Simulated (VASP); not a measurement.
# CoB2W2 (Immm) in VASP: relaxation of shape and atoms at fixed volume with PBEsol

Aim: the relaxation of shape and atoms at fixed volume of CoB2W2 with PBEsol.

All numbers are computed with VASP 6.6.1; they aren't measurements. Logs are shortened: lines on timing, memory, paths and dates and some standing lists are left out, and cuts for length are marked.

## (1) The cell of the first run

It takes space group Immm (No. 71, orthorhombic). The conventional cell has a = 3.031 Å, b = 4.336 Å, c = 6.752 Å, α = 90.00°, β = 90.00°, γ = 90.00°. Co (site symmetry mmm) has 4 B at 1.98 Å and 8 W at 2.52 to 2.56 Å within 2.6 Å. Within 2.4 Å of B (site symmetry m2m) lie 1 B at 1.80 Å and 2 Co at 1.98 Å and 6 W at 2.23 to 2.38 Å. Within 3.1 Å of W (site symmetry mm2) lie 6 B at 2.23 to 2.38 Å and 4 Co at 2.52 to 2.56 Å and 7 W at 2.72 to 3.03 Å.

## (2) Relaxation of shape and atoms at fixed volume, PBEsol (8.87 Å³/atom)

Contents of INCAR:

```
PREC     = Accurate       # precision mode
ENCUT    = 600            # plane-wave cutoff, eV
EDIFF    = 1E-7           # SCF threshold, eV
ISMEAR   = 0              # smearing method
SIGMA    = 0.1            # smearing width, eV
LREAL    = F              # projectors in reciprocal space
LASPH    = T              # aspherical terms in the spheres
NELM     = 100            # most SCF steps
ALGO     = Fast           # electronic algorithm
ISIF     = 4              # what is computed and relaxed
LWAVE    = F              # write WAVECAR
LCHARG   = F              # write CHGCAR
GGA      = PS             # functional
IBRION   = 2              # ionic algorithm
NSW      = 50             # ionic steps
EDIFFG   = -0.01          # ionic threshold
```

Contents of KPOINTS:

```
regular mesh
0
Gamma
  14 14 14
```

Contents of POSCAR:

```
CoB2W2
1.0
   -1.5156270840      2.1679220087      3.3762252295
    1.5156270840     -2.1679220087      3.3762252295
    1.5156270840      2.1679220087     -3.3762252295
Co B W
1 2 2
Direct
    0.0000000000      0.0000000000      0.0000000000
    0.7077195401      0.5000000000      0.2077195401
    0.2922804599      0.5000000000      0.7922804599
    0.2974965292      0.7974965292      0.5000000000
    0.7025034708      0.2025034708      0.5000000000
```

Potentials or basis: VASP PAW PBE potentials, release 64 (Co, B, W_sv).

Started as:

```bash
$ cat potpaw_PBE.64/Co/POTCAR potpaw_PBE.64/B/POTCAR potpaw_PBE.64/W_sv/POTCAR > POTCAR
$ mpirun -np 1 vasp_std > vasp.out
```

OUTCAR:

```text
PREC = Accurate
   ENCUT = 600
   EDIFF = 1E-7
   ISMEAR = 0
   LREAL = F
   LASPH = T
   NELM = 100
   ISIF = 4
   GGA = PS
   IBRION = 2
   NSW = 50
   EDIFFG = -0.01

 ion  position               nearest neighbor table
   1  0.000  0.000  0.000-   3 1.98   2 1.98   3 1.98   2 1.98   5 2.52   5 2.52   4 2.52   4 2.52
                             4 2.56   5 2.56   4 2.56   5 2.56
   2  0.708  0.500  0.208-   3 1.80   1 1.98   1 1.98   4 2.23   4 2.23   5 2.23   5 2.23   5 2.38
                             4 2.38
   3  0.292  0.500  0.792-   2 1.80   1 1.98   1 1.98   4 2.23   4 2.23   5 2.23   5 2.23   5 2.38
                             4 2.38
   4  0.297  0.797  0.500-   2 2.23   3 2.23   2 2.23   3 2.23   3 2.38   2 2.38   1 2.52   1 2.52
                             1 2.56   1 2.56   5 2.72   5 2.72   5 2.72   5 2.72   5 2.73
   5  0.703  0.203  0.500-   3 2.23   2 2.23   3 2.23   2 2.23   2 2.38   3 2.38   1 2.52   1 2.52
                             1 2.56   1 2.56   4 2.72   4 2.72   4 2.72   4 2.72   4 2.73

  LATTYP: Found a body centered orthorhombic cell.
 ALAT       =     3.0312541680
 B/A-ratio  =     1.4303795647
 C/A-ratio  =     2.2276094596

  Lattice vectors:

 A1 = (  -1.5156270840,   2.1679220087,   3.3762252295)
 A2 = (   1.5156270840,  -2.1679220087,   3.3762252295)
 A3 = (   1.5156270840,   2.1679220087,  -3.3762252295)

Analysis of symmetry for initial positions (statically):
=====================================================================
 Subroutine PRICEL returns:
 Original cell was already a primitive cell.

 Routine SETGRP: Setting up the symmetry group for a
 body centered orthorhombic supercell.

 Subroutine GETGRP returns: Found  8 space group operations
 (whereof  8 operations were pure point group operations)
 out of a pool of  8 trial point group operations.

The static configuration has the point symmetry D_2h.

Analysis of symmetry for dynamics (positions and initial velocities):
=====================================================================
 Subroutine PRICEL returns:
 Original cell was already a primitive cell.

 Routine SETGRP: Setting up the symmetry group for a
 body centered orthorhombic supercell.

 Subroutine GETGRP returns: Found  8 space group operations
 (whereof  8 operations were pure point group operations)
 out of a pool of  8 trial point group operations.

The dynamic configuration has the point symmetry D_2h.

 Subroutine INISYM returns: Found  8 space group operations
 (whereof  8 operations are pure point group operations),
 and found     1 'primitive' translations

----------------------------------------------------------------------------------------

                                     Primitive cell

  volume of cell :      44.3739

  direct lattice vectors                    reciprocal lattice vectors
    -1.515627084  2.167922009  3.376225230     0.000000000  0.230635603  0.148094385
     1.515627084 -2.167922009  3.376225230     0.329896454  0.000000000  0.148094385
     1.515627084  2.167922009 -3.376225230     0.329896454  0.230635603  0.000000000

  length of vectors
     4.289045126  4.289045126  4.289045126     0.274088906  0.361612523  0.402522610

  position of ions in fractional coordinates (direct lattice)
     0.000000000  0.000000000  0.000000000
     0.707719540  0.500000000  0.207719540
     0.292280460  0.500000000  0.792280460
     0.297496529  0.797496529  0.500000000
     0.702503471  0.202503471  0.500000000

  ion indices of the primitive-cell ions
   primitive index   ion index
                 1           1
                 2           2
                 3           3
                 4           4
                 5           5

----------------------------------------------------------------------------------------

 KPOINTS: regular mesh

Automatic generation of k-mesh.
 Grid dimensions read from file:
 generate k-points for:   14   14   14

 Generating k-lattice:

  Cartesian coordinates                     Fractional coordinates (reciprocal lattice)
     0.000000000  0.016473972  0.010578170     0.071428571  0.000000000  0.000000000
     0.023564032  0.000000000  0.010578170     0.000000000  0.071428571 -0.000000000
     0.023564032  0.016473972  0.000000000     0.000000000 -0.000000000  0.071428571

  Length of vectors
     0.019577779  0.025829466  0.028751615

  Shift w.r.t. Gamma in fractional coordinates (k-lattice)
     0.000000000  0.000000000  0.000000000

 Subroutine IBZKPT returns following result:
 ===========================================

 Found    428 irreducible k-points:

 Following reciprocal coordinates:
            Coordinates               Weight
  0.000000  0.000000  0.000000      1.000000
  0.071429  0.000000  0.000000      4.000000
  0.142857  0.000000  0.000000      4.000000
  0.214286 -0.000000  0.000000      4.000000
  0.285714 -0.000000  0.000000      4.000000
  0.357143  0.000000  0.000000      4.000000
[... 16 lines left out ...]
 -0.000000  0.142857  0.000000      4.000000
  0.071429  0.142857  0.000000      8.000000
 [... further k-points ...]
   k-points           NKPTS =    428   k-points in BZ     NKDIM =    428   number of bands    NBANDS=     25
   number of dos      NEDOS =    301   number of ions     NIONS =      5
   total plane-waves  NPLWV =  46656
   dimension x,y,z NGX =    36 NGY =   36 NGZ =   36
   dimension x,y,z NGXF=    72 NGYF=   72 NGZF=   72
   ions per type =               1   2   2
   NGX,Y,Z   is equivalent  to a cutoff of  13.95, 13.95, 13.95 a.u.
   NGXF,Y,Z  is equivalent  to a cutoff of  27.91, 27.91, 27.91 a.u.
 SYSTEM =  unknown system
   PREC   = accura    normal or accurate (medium, high low for compatibility)
   ISTART =      0    job   : 0-new  1-cont  2-samecut
   ICHARG =      2    charge: 1-file 2-atom 10-const
   ISPIN  =      1    spin polarized calculation?
   LNONCOLLINEAR =      F non collinear calculations
   LSORBIT =      F    spin-orbit coupling
   LASPH  =      T    aspherical Exc in radial PAW
   ENCUT  =  600.0 eV  44.10 Ry    6.64 a.u.   8.57  8.57  8.57*2*pi/ulx,y,z
   NELM   =    100;   NELMIN=  2; NELMDL= -5     # of ELM steps
   EDIFF  = 0.1E-06   stopping-criterion for ELM
   LREAL  =      F    real-space projection
   EDIFFG = -.1E-01   stopping-criterion for IOM
   NSW    =     50    number of steps for IOM
   IBRION =      2    ionic relax: 0-MD 1-quasi-New 2-CG
   NFREE  =      1    steps in history (QN), initial steepest desc. (CG)
   ISIF   =      4    stress and relaxation
   ISYM   =      2    0-nonsym 1-usesym 2-fastsym
   POTIM  = 0.5000    time-step for ionic-motion
   TEBEG  =    0.0;   TEEND  =   0.0 temperature during run
   PSTRESS=    0.0 pullay stress
   NELECT =      43.0000    total number of electrons
   NUPDOWN=      -1.0000    fix difference up-down
   EMIN   =  10.00;   EMAX   =-10.00  energy-range for DOS
   EFERMI =   0.00;   METHOD = LEGACY
   ISMEAR =     0;   SIGMA  =   0.10  broadening in eV -4-tet -1-fermi 0-gaus
   EFERMI_NEDOS =   21; number of points for ismear=-14 and -15
   IALGO  =     68    algorithm
   IMIX   =      4    mixing-type and parameters
     AMIX     =   0.40;   BMIX     =  1.00
     AMIX_MAG =   1.60;   BMIX_MAG =  1.00
  volume/ion in A,a.u.               =       8.87        59.89
  Fermi-wavevector in a.u.,A,eV,Ry     =   1.620025  3.061404 35.708253  2.624483
  Thomas-Fermi vector in A             =   2.714031
   LORBIT       =      0    0 simple, 1 ext, 2 COOP (PROOUT), +10 PAW based schemes
   GGA     = PS    functional components
   LHFCALC =     F    Hartree Fock is set to
   AEXX    =    0.0000 exact exchange contribution
   IVDW    =     0    specifies the selected vdW correction
   LEPSILON=     F    determine dielectric tensor
   LRPA    =     F    only Hartree local field effects (RPA)
 conjugate gradient relaxation of ions
 non-spin polarized calculation
 RMM-DIIS sequential band-by-band and
 Gauss-broadening in eV      SIGMA  =   0.10
  energy-cutoff  :      600.00
  volume of cell :       44.37
 maximum number of plane-waves:      1500
 NGX is ok and might be reduce to    36
   NGX = 17   NGY = 17   NGZ = 17

--------------------------------------- Ionic step        1  -------------------------------------------

 number of electron      43.0000000 magnetization

 Free energy of the ion-electron system (eV)
  ---------------------------------------------------
  ext. energy  EPLUGINS =         0.00000000
  ---------------------------------------------------
  free energy    TOTEN  =       -51.01084072 eV

  energy without entropy =      -50.99983587  energy(sigma->0) =      -51.00533829

------------------------ aborting loop because EDIFF is reached ----------------------------------------

  FORCE on cell =-STRESS in cart. coord.  units (eV):
  Direction    XX          YY          ZZ          XY          YZ          ZX
  --------------------------------------------------------------------------------------
  -------------------------------------------------------------------------------------
  Total       16.9815978     17.0183413     16.9918912     -0.0000000      0.0000000      0.0000000
  in kB      613.1429204    614.4695955    613.5145789     -0.0000000      0.0000000      0.0000000
  external PRESSURE =     613.7090316 kB  Pullay stress =       0.0000000 kB
[... 63 lines left out ...]
  energy  without entropy=      -50.9995207076  energy(sigma->0) =      -51.00508168

--------------------------------------- Ionic step        3  -------------------------------------------

 number of electron      43.0000000 magnetization

 Free energy of the ion-electron system (eV)
  ---------------------------------------------------
  ext. energy  EPLUGINS =         0.00000000
  ---------------------------------------------------
  free energy    TOTEN  =       -51.01123936 eV

  energy without entropy =      -51.00017005  energy(sigma->0) =      -51.00570470

 E-fermi :  13.7192     XC(G=0): -14.7116

 val. band max:       13.7163259988   @ k =   0.2143  -0.2143   0.0714
 cond. band min:      13.7205591430   @ k =  -0.4286  -0.4286   0.2143
 fundamental gap:      0.0042331441
 Fermi energy:        13.7191571237

 k-point     1 :       0.0000    0.0000    0.0000
  band No.  band energies     occupation
      1     -60.3821      2.00000
      2     -60.2141      2.00000
      3     -25.2423      2.00000
      4     -24.9988      2.00000
      5     -24.6950      2.00000
      6     -24.6044      2.00000
[... 661 lines left out ...]
     24      16.9350      0.00000
     25      17.1134      0.00000

 [... further k-points ...]
[... 5 lines left out ...]
  --------------------------------------------------------------------------------------
  -------------------------------------------------------------------------------------
  Total       17.0037742     16.9791550     16.9432937      0.0000000      0.0000000      0.0000000
  in kB      613.9436308    613.0547210    611.7599008      0.0000000      0.0000000      0.0000000
  external PRESSURE =     612.9194175 kB  Pullay stress =       0.0000000 kB
[... 20 lines left out ...]
  FREE ENERGIE OF THE ION-ELECTRON SYSTEM (eV)
  ---------------------------------------------------
  free  energy   TOTEN  =       -51.0112393616 eV

  energy  without entropy=      -51.0001700467  energy(sigma->0) =      -51.00570470

 reached required accuracy - stopping structural energy minimisation
```

Run time: 42 min. Hardware: 1 thread of Oxide Virtual Turin-like, shared host; peak memory 0.66 GiB.

Results:

```yaml
Free_energy: -51.0112 eV
Energy_gained_by_relaxing: 0.1 meV/atom
Ionic_steps: 3
Pressure_after_relaxing: 61.3 GPa
Largest_force_after_relaxing: 0.004 eV/Å
Band_gap_on_the_k_mesh: zero (an odd number of electrons rules out a gap without spin polarisation)
```

Forces in eV/Å, atoms in the order of the input:
```
Co   0.000  0.000  0.000
B    0.000 -0.004  0.000
B    0.000  0.004  0.000
W    0.000  0.000 -0.001
W    0.000  0.000  0.001
```

Step by step:
| step | energy change (eV) | largest force (eV/Å) | pressure (GPa) | volume (Å³) |
| --- | --- | --- | --- | --- |
| 1 | 0.0000 | 0.1310 | 61.37 | 44.37 |
| 2 | 0.0002 | 0.1567 | 61.20 | 44.37 |
| 3 | -0.0004 | 0.0040 | 61.29 | 44.37 |

Final structure:
```
CELL_PARAMETERS angstrom
-1.51552 2.16812 3.37615
1.51552 -2.16812 3.37615
1.51552 2.16812 -3.37615
ATOMIC_POSITIONS crystal
Co 0.00000 0.00000 0.00000
B 0.70789 0.50000 0.20789
B 0.29211 0.50000 0.79211
W 0.29708 0.79708 0.50000
W 0.70292 0.20292 0.50000
```

Levels at points of the mesh, in eV from the Fermi level:
| k point | band 20 | band 21 | band 22 | band 23 | band 24 | band 25 |
| --- | --- | --- | --- | --- | --- | --- |
| (0.00, 0.00, 0.00) | -1.23 | -0.88 | -0.03 | 2.69 | 3.19 | 3.93 |
| (0.50, 0.00, 0.00) | -1.77 | -0.13 | 0.64 | 0.79 | 1.83 | 1.84 |
| (0.00, 0.50, 0.00) | -1.51 | -1.35 | -0.31 | 2.87 | 2.90 | 3.77 |
| (0.50, 0.50, 0.00) | -1.45 | -1.33 | 0.71 | 2.00 | 2.33 | 2.63 |
| (0.50, 0.50, 0.50) | -1.12 | -0.86 | -0.20 | 0.19 | 0.42 | 1.97 |

Caveat: the PAW data sets were made with another functional, which shifts forces and pressure a little; spin-orbit coupling is left out, which moves the levels of the heavy elements; the run has no spin polarisation.
